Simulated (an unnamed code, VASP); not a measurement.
**SnAu (Yuanjiangite): VASP beside the unnamed code**

Aim: how closely do two programs agree when they are given the same cell, functional and k mesh? The structure shown is the end of the unnamed-code relaxation below.

Calculated with the unnamed code; plane waves, with VASP 6.6.1 beside it; single point at PBE.

## 1. The structure

It takes space group P6_3/mmc (No. 194, hexagonal). Conventional cell: a = 4.414 Å, b = 4.414 Å, c = 5.668 Å, α = 90.00°, β = 90.00°, γ = 120.00°. Nearest to Au lie 2 Au at 2.83 Å and 6 Sn at 2.92 Å. Sn has 6 Au at 2.92 Å nearest. Farther neighbours are not listed.

## 2. The unnamed code: relaxation, PBE

The unnamed code runs on its default PAW (the set named soft_2) files.

This run makes the geometry at which the two programs are then compared.

input.yaml reads:

```yaml
crystal:
  lattice:
    - [4.314, 0.0, 0.0]
    - [-2.157, 3.7360335919, 0.0]
    - [0.0, 0.0, 5.512]
  atoms:
    - { symbol: Au, position: [0.0, 0.0, 0.5] }
    - { symbol: Au, position: [0.0, 0.0, 0.0] }
    - { symbol: Sn, position: [0.6666666667, 0.3333333333, 0.75] }
    - { symbol: Sn, position: [0.3333333333, 0.6666666667, 0.25] }
kpoints:
  mp_grid: { grid: [12, 12, 8] }
scf:
  occupations: { method: fermi_dirac, width: 0.08 }
hamiltonian:
  xc: pbe
  pseudopotentials: { kind: paw }
output:
  forces: true
relax:
  f_tol: 0.01
  max_steps: 50
  cell: {}
```

Started as:

```sh
> dft run input.yaml --threads 4 --pin off --max-ram 8192MiB --backend cpu --events-out ev --progress --plain --runs-dir out
```

Numbers of over 12 decimals in the logs are rounded to 6 here.

Output:

```text
Engine: dft, aarch64-unknown-linux-gnu
Pseudopotentials: kind: paw
Pseudopotential: Au, paw, valence charge 19, recommended cutoff 420 eV (normal), Au.paw
Pseudopotential: Sn, paw, valence charge 14, recommended cutoff 420 eV (normal), Sn.paw
Functional definition: PBE
  parameter kappa = 0.804
  parameter beta = 0.066725
  exchange = pbe_x(kappa = kappa, mu = beta*pi^2/3)
  correlation = pbe_c(beta = beta)
Crystal: 4 atoms, lattice volume = 88.838 Å³
Basis set: ecut = 420 eV, 1753 PW (Γ), exchange–correlation on 60×60×80 points (8 copies of the dense FFT grid, shifted against one another)
Bands: 40, of which v1, the nominal top of the filled ones, is band 33 counted from 1 (32 counted from 0)
Symmetry: 24 space group operations
Space group: P63/mmc (ITA 194), of the structure as read, at distance tolerance 4.5e-5 Å
k-points: 95 of 1152
Non-local potential: Au, projectors of the file, l = 0: 3, l = 1: 2, l = 2: 2, l = 3: 1
Non-local potential: Sn, projectors of the file, l = 0: 2, l = 1: 2, l = 2: 2, l = 3: 2
PAW form: soft (Blöchl's): semilocal exchange-correlation on the pseudo side does not see the compensation charge
PAW one-centre angular grid: Au, 590 points (default); XC on 64 Gauss nodes
PAW one-centre angular grid: Sn, 590 points (default); XC on 64 Gauss nodes
Initial density: superposition of atomic densities (neutral atoms: chi_scale 0, normalization atom), corrected by the library's trained network
Initial wavefunctions: pseudopotential atomic-orbital guess
Functional: x = pbe(κ = 0.804, μ = 0.219515), c = pbe(β = 0.066725)
SCF iter   1: F=—  HF=-38347.705228 eV  |F-HF|=—  |Δ(HF+E_count)|=         —  Δρ=1.54e-3  dr2=1.20e-3  ethr=1.77e-3  ⟨swp⟩=7.0  Hψ=15606  notcnv=0  defer=14
preconditioner: auto → LDOS  [metal: Δε(μ)=0.029 eV  Ē_g=15.802 eV  σ=0.080 eV  W_gap=0.09  n_scr=22 (ndim 8)  ℏωp=27.9 eV  f_vac=0.022  D(μ)=1.36/eV (n_scr^D=2)  β→1.0]
SCF iter   2: F=—  HF=-38347.706591 eV  |F-HF|=—  |Δ(HF+E_count)|=   1.36e-3  Δρ=8.80e-4  dr2=6.34e-4  ethr=1.81e-6  ⟨swp⟩=2.9  Hψ=8016  notcnv=0  defer=35
SCF iter   3: F=—  HF=-38347.706412 eV  |F-HF|=—  |Δ(HF+E_count)|=   1.79e-4  Δρ=2.20e-4  dr2=4.61e-5  ethr=9.61e-7  ⟨swp⟩=2.0  Hψ=6615  notcnv=0  defer=35
SCF iter   4: F=—  HF=-38347.706422 eV  |F-HF|=—  |Δ(HF+E_count)|=   9.27e-6  Δρ=3.76e-5  dr2=1.11e-6  ethr=6.99e-8  ⟨swp⟩=2.0  Hψ=4961  notcnv=0  defer=35
iter 5 did not close the SCF: its close was put off for the readings that it lacked (scf_convergence_deferred on its scf_iter line)
SCF iter   5: F=-38347.706422 eV  HF=-38347.706422 eV  |F-HF|=1.21e-8  |Δ(HF+E_count)|=   5.87e-7  Δρ=6.44e-6  dr2=3.14e-8  ethr=1.69e-9  ⟨swp⟩=2.0  Hψ=5218  notcnv=0  defer=35
SCF iter   6: F=-38347.706422 eV  HF=-38347.706422 eV  |F-HF|=2.85e-9  |Δ(HF+E_count)|=   2.18e-8  Δρ=1.98e-6  dr2=3.58e-9  ethr=4.76e-11  ⟨swp⟩=2.3  Hψ=13443  notcnv=0
SCF 1 converged in 6 iterations: F = -38347.706422 eV  dr2 = 3.58e-9
  greatest PAW one-centre occupation: 1.000 electrons in one spin orbital (limit 2), on the Au atom at site 1 (counted from 0), in its partial waves of l = 0
relax step   1: F+E_penalty+E_count = -38347.70642213 eV  Δ(F+E_penalty+E_count) = +0.000e0 eV  max|allowed force component| = 1.081e-16 eV/Å  Δτ_max = 0.0000 Å  P = +6.625 GPa  Ω = 88.838 Å³  (6 SCF iters, dr2 threshold 1.00e-7 eV, accepted)
[...]
relax step   2: F+E_penalty+E_count = -38347.76791121 eV  Δ(F+E_penalty+E_count) = -6.149e-2 eV  max|allowed force component| = 1.122e-16 eV/Å  Δτ_max = 0.0000 Å  P = -3.567 GPa  Ω = 101.139 Å³  energy of the carried Pulay correction = -4.331e-3 eV  (6 SCF iters, dr2 threshold 4.00e-7 eV, accepted)
[...]
relax step   3: F+E_penalty+E_count = -38347.83304318 eV  Δ(F+E_penalty+E_count) = -6.513e-2 eV  max|allowed force component| = 6.361e-17 eV/Å  Δτ_max = 0.0000 Å  P = -0.622 GPa  Ω = 96.458 Å³  energy of the carried Pulay correction = -2.751e-3 eV  (6 SCF iters, dr2 threshold 4.00e-7 eV, accepted)
[...]
relax step   4: F+E_penalty+E_count = -38347.83494709 eV  Δ(F+E_penalty+E_count) = -1.904e-3 eV  max|allowed force component| = 2.197e-17 eV/Å  Δτ_max = 0.0000 Å  P = -0.024 GPa  Ω = 95.662 Å³  energy of the carried Pulay correction = -2.474e-3 eV  (5 SCF iters, dr2 threshold 4.00e-7 eV, accepted)
[...]
relax step   5: F+E_penalty+E_count = -38347.83719296 eV  Δ(F+E_penalty+E_count) = -2.246e-3 eV  max|allowed force component| = 3.123e-17 eV/Å  Δτ_max = 0.0000 Å  P = -0.035 GPa  Ω = 95.662 Å³  stress off target by 3.83e-2 GPa  SCF on the basis re-selected at this cell (its energy is not comparable with the rows above)  (6 SCF iters)
basis re-selected at this cell: Δ(F+E_penalty+E_count) = -2.246e-3 eV, ΔP = -0.011 GPa vs the last step (what re-selecting the basis moved, of the pressure what is left beyond the Pulay correction that the steps carried, after the strain that the cell walked since its last selection, with what the two solves' SCF thresholds leave and, on support functions, any second-order correction that the steps lacked; it is no m [...]
SCF converged after 6 iterations
Free energy (F): -38347.837193 eV
Harris-Foulkes:  -38347.837193 eV  (|F-HF|=0.00e0)
Internal energy: -38347.809378 eV  (E = F + TS)
E sigma→0 (E₀):  -38347.823285 eV
Entropy (-TS):   -0.027815 eV (-6.954 meV/atom)
Fermi energy:    13.295317 eV
--- Per-component energies (eV) ---
  E_band       = -808.284580
  E_kinetic    = 1580.836250
  E_local      = -6542.433629  (includes V_loc(G=0)·N_el)
  E_nonlocal   = 80.360504
  E_hartree    = 3124.251263
  E_xc         = -1221.265599
  E_vxc        = -742.708529  (∫ρ·V_xc dr)
  E_paw        = -27685.127976  (= ΣΔE_a)
  E_vpaw       = -1432.844676  (= ΣTr[D̂ρ^β])
  E_aug_tail   = 0.002875  (compensation charges beyond the density's cutoff)
  E_ewald      = -7684.433065
  E_smearing   = -0.027815  (= −TS)
  E_closure    = -0.000000  (closes the sum)
  Σ components = -38347.837193   (vs F -38347.837193, Δ=0.00e0)
--- Forces (eV/Å), atoms counted from 1 ---
  atom   1  Au     0.00000000     0.00000000     0.00000000
  atom   2  Au     0.00000000    -0.00000000     0.00000000
  atom   3  Sn     0.00000000    -0.00000000     0.00000000
  atom   4  Sn     0.00000000     0.00000000    -0.00000000
  max |Σ_I F_I| component: 4.63e-18 eV/Å
--- Stress (GPa, compression-positive) ---
       -0.033658       0.000000       0.000000
       -0.000000      -0.033658      -0.000000
        0.000000      -0.000000      -0.038314
  P = ⅓ Tr σ = -0.0352 GPa (-0.352 kbar)
--- Relaxed structure (4 steps of the walk, 4 accepted, 1 SCFs on fresh bases) ---
  F+E_penalty+E_count = -38347.83719296 eV   max|allowed force component| = 3.123e-17 eV/Å   (the final SCF, on the basis selected at the relaxed cell)
  cell:  # Å, volume = 95.6622 Å³
    - [4.414469, 0, 0]
    - [-2.207235, 3.823043, 3.570289886964763e-18]
    - [0, 5.267468124362588e-18, 5.668301]
  atoms:
    - { symbol: Au, position: [0, 0, 0.500000] }
    - { symbol: Au, position: [0, 0, 0.0] }
    - { symbol: Sn, position: [0.666667, 0.333333, 0.750000] }
    - { symbol: Sn, position: [0.333333, 0.666667, 0.250000] }
```

Elapsed: 22 s, on 4 threads of Arm Neoverse V1, shared host; peak memory 0.61 GiB.

## 3. VASP: single point, PBE

The same cell, functional, mesh and smearing now go to VASP, with its own data sets and cutoff.

Lines of VASP's logs that name or quote its potential files are left out.

INCAR reads:

```
SYSTEM = SnAu
PREC = Accurate
ENCUT = 400
EDIFF = 1E-06
NELM = 100
ISMEAR = -1
SIGMA = 0.08
LREAL = .FALSE.
ALGO = Normal
GGA = PE
NBANDS = 31
LASPH = .TRUE.
LORBIT = 11
LWAVE = .FALSE.
LCHARG = .FALSE.
KPAR = 2
ISIF = 2
```

POSCAR reads:

```
SnAu
1.0
    4.4144693737      0.0000000000      0.0000000000
   -2.2072346868      3.8230426218      0.0000000000
    0.0000000000      0.0000000000      5.6683010398
Au Sn
2 2
Direct
    0.0000000000      0.0000000000      0.5000000000
    0.0000000000      0.0000000000      0.0000000000
    0.6666666667      0.3333333333      0.7500000000
    0.3333333333      0.6666666667      0.2500000000
```

KPOINTS reads:

```
Automatic mesh
0
Gamma
12 12 8
0 0 0
```

The projector-augmented-wave data sets are Au and Sn_d (PBE family, release 64).

Started as:

```sh
> mpirun -np 2 vasp_std
```

Output:

```text
[banner, memory and clock lines left out]
running    2 mpi-ranks, on    1 nodes
 distrk:  each k-point on    1 cores,    2 groups
 distr:  one band on    1 cores,    1 groups

 POSCAR found type information on POSCAR AuSn
 POSCAR found :  2 types and       4 ions
 LDA part: xc-table for (Slater+PW92), standard interpolation
 POSCAR, INCAR and KPOINTS ok, starting setup
 FFT: planning ... GRIDC
 FFT: planning ... GRID_SOFT
 FFT: planning ... GRID
 WAVECAR not read
 entering main loop
       N       E                     dE             d eps       ncg     rms          rms(c)
DAV:   1     0.454090149954E+03    0.45409E+03   -0.21064E+04  6304   0.195E+03
DAV:   2     0.379818935887E+02   -0.41611E+03   -0.39975E+03  6072   0.543E+02
DAV:   3    -0.139877504783E+02   -0.51970E+02   -0.50647E+02  6852   0.160E+02
DAV:   4    -0.158618304026E+02   -0.18741E+01   -0.18626E+01  6501   0.332E+01
DAV:   5    -0.159178716945E+02   -0.56041E-01   -0.56037E-01  7940   0.592E+00    0.933E+00
DAV:   6    -0.149494518861E+02    0.96842E+00   -0.43509E+00  6448   0.134E+01    0.679E+00
DAV:   7    -0.149123900989E+02    0.37062E-01   -0.20805E-01  6464   0.346E+00    0.378E+00
DAV:   8    -0.148959768367E+02    0.16413E-01   -0.54101E-02  7044   0.204E+00    0.312E-01
DAV:   9    -0.148945662296E+02    0.14106E-02   -0.69107E-03  7092   0.824E-01    0.140E-01
DAV:  10    -0.148945704728E+02   -0.42432E-05   -0.14135E-03  7077   0.355E-01    0.361E-02
DAV:  11    -0.148945837634E+02   -0.13291E-04   -0.47639E-05  6552   0.586E-02    0.123E-02
DAV:  12    -0.148945851521E+02   -0.13888E-05   -0.69927E-06  6772   0.256E-02    0.302E-03
DAV:  13    -0.148945855180E+02   -0.36591E-06   -0.10328E-06  4262   0.728E-03
   1 F= -.14894586E+02 E0= -.14880725E+02  d E =-.277217E-01
```

OUTCAR, selected parts (step 3):

```text
ion  position               nearest neighbor table
   1  0.000  0.000  0.500-   2 2.83   2 2.83   4 2.92   3 2.92   4 2.92   3 2.92   3 2.92   4 2.92

  LATTYP: Found a hexagonal cell.
 ALAT       =     4.4144693737
 C/A-ratio  =     1.2840277188

 Subroutine GETGRP returns: Found 24 space group operations
 (whereof 12 operations were pure point group operations)

The static configuration has the point symmetry D_3d.
 The point group associated with its full space group is D_6h.

 Found     95 irreducible k-points:

   k-points           NKPTS =     95   k-points in BZ     NKDIM =     95   number of bands    NBANDS=     31

   dimension x,y,z NGX =    30 NGY =   30 NGZ =   40
   dimension x,y,z NGXF=    60 NGYF=   60 NGZF=   80

   ENCUT  =  400.0 eV  29.40 Ry    5.42 a.u.   7.20  7.20  9.24*2*pi/ulx,y,z

   NELECT =      50.0000    total number of electrons

 k-points in reciprocal lattice and weights: Automatic mesh
   0.00000000  0.00000000  0.00000000       0.001
   0.08333333 -0.00000000  0.00000000       0.005
   0.16666667 -0.00000000  0.00000000       0.005
   0.25000000 -0.00000000  0.00000000       0.005
   0.33333333 -0.00000000  0.00000000       0.005
   0.41666667 -0.00000000  0.00000000       0.005
   0.50000000 -0.00000000  0.00000000       0.003
   0.08333333  0.08333333  0.00000000       0.005
   0.16666667  0.08333333  0.00000000       0.010
[...]
0.33333333  0.25000000  0.50000000       0.010
   0.33333333  0.33333333  0.50000000       0.002

 average (electrostatic) potential at core
       1 -66.4568       2 -66.4568       3 -99.4408       4 -99.4408

 E-fermi :   7.7462

 k-point     1 :       0.0000    0.0000    0.0000
  band No.  band energies     occupation
    ...
     19       3.2518      2.00000
     20       3.2518      2.00000
     21       4.1110      2.00000
     22       4.1110      2.00000
     23       6.7662      1.99999
     24       8.6970      0.00001
     25       8.6970      0.00001
     26      10.3056      0.00000
     27      10.6468      0.00000
     28      10.8968      0.00000
    ...

 k-point     2 :       0.0833   -0.0000    0.0000
  band No.  band energies     occupation
    ...
     20       3.2646      2.00000
     21       4.1060      2.00000
     22       4.1113      2.00000
     23       6.7529      1.99999
     24       7.7673      0.86881
     25       8.4280      0.00040
     26       9.9287      0.00000
     27      11.0678      0.00000
     28      11.0874      0.00000
     29      11.6618      0.00000
    ...

 k-point     3 :       0.1667   -0.0000    0.0000
  band No.  band energies     occupation
    ...
     20       3.3001      2.00000
     21       4.0931      2.00000
     22       4.1122      2.00000
     23       6.4023      2.00000
     24       6.7113      2.00000
     25       7.8471      0.44183
     26       9.2115      0.00000
     27      11.3075      0.00000
     28      11.4507      0.00000
     29      12.0454      0.00000
    ...

  Total       -0.0720773     -0.0720773     -0.0859281     -0.0000000      0.0000000     -0.0000000
  in kB       -1.2071700     -1.2071700     -1.4391473     -0.0000000      0.0000000     -0.0000000
  external PRESSURE =      -1.2844958 kB  Pullay stress =       0.0000000 kB

  energy-cutoff  :      400.00
  volume of cell :       95.66
      direct lattice vectors                 reciprocal lattice vectors
     4.414469374  0.000000000  0.000000000     0.226527792  0.130785882  0.000000000
    -2.207234687  3.823042622  0.000000000     0.000000000  0.261571763  0.000000000
     0.000000000  0.000000000  5.668301040     0.000000000  0.000000000  0.176419705

 POSITION                                       TOTAL-FORCE (eV/Angst)
 -----------------------------------------------------------------------------------
      0.00000      0.00000      2.83415        -0.000000      0.000000      0.000000
      0.00000      0.00000      0.00000        -0.000000      0.000000      0.000000
      2.20723      1.27435      4.25123        -0.000000      0.000000     -0.000000
     -0.00000      2.54870      1.41708         0.000000     -0.000000      0.000000
 -----------------------------------------------------------------------------------
    total drift:                               -0.000000      0.000000     -0.000000

  FREE ENERGIE OF THE ION-ELECTRON SYSTEM (eV)
  ---------------------------------------------------
  free  energy   TOTEN  =       -14.8945855180 eV

  energy  without entropy=      -14.8668638294  energy(sigma->0) =      -14.88072467

 total charge
# of ion       s       p       d       tot
------------------------------------------
    1        0.638   0.367   8.693   9.697
    2        0.638   0.367   8.693   9.697
    3        1.228   0.926   9.993  12.147
    4        1.228   0.926   9.993  12.147
--------------------------------------------------
tot          3.732   2.586  37.371  43.688

[... 3 further parts left out ...]
```

The run ends at a pressure of -0.13 GPa.

## 4. Differences

Known differences besides the potentials themselves: the data sets hold 66 valence electrons in the unnamed code (default PAW (the set named soft_2) files) and 50 in VASP; the cutoff is 420 eV in the unnamed code and 400 eV in VASP; the unnamed code's pressure holds a Pulay correction, VASP's none. Total energies have different zeros and are not compared.

Both answers:

```
      quantity  unnamed  VASP  difference
pressure (GPa)   -0.04  -0.13       +0.09
```

## 5. Outcome

| Quantity | Value |
| --- | --- |
| difference in pressure (single point, PBE) | 0.093 GPa |

The difference in pressure is 0.093 GPa (single point, PBE), within the 1 GPa picked in this series as the mark of a large difference. How closely two codes agree says nothing of how well the functional describes the real material.

[Lines on the potential files, build, host, timing and source positions are cut from VASP's logs without a mark.]

[Logs are printed without paths, hosts, clocks, repeated set-up lines and the standing remarks that a program may print on its own settings, such as how far it seeks lower states.]

[Hosts, paths, dates, database ids (printed as entryN), source tags and the programs' standing remarks are cut or masked in the printed files.]
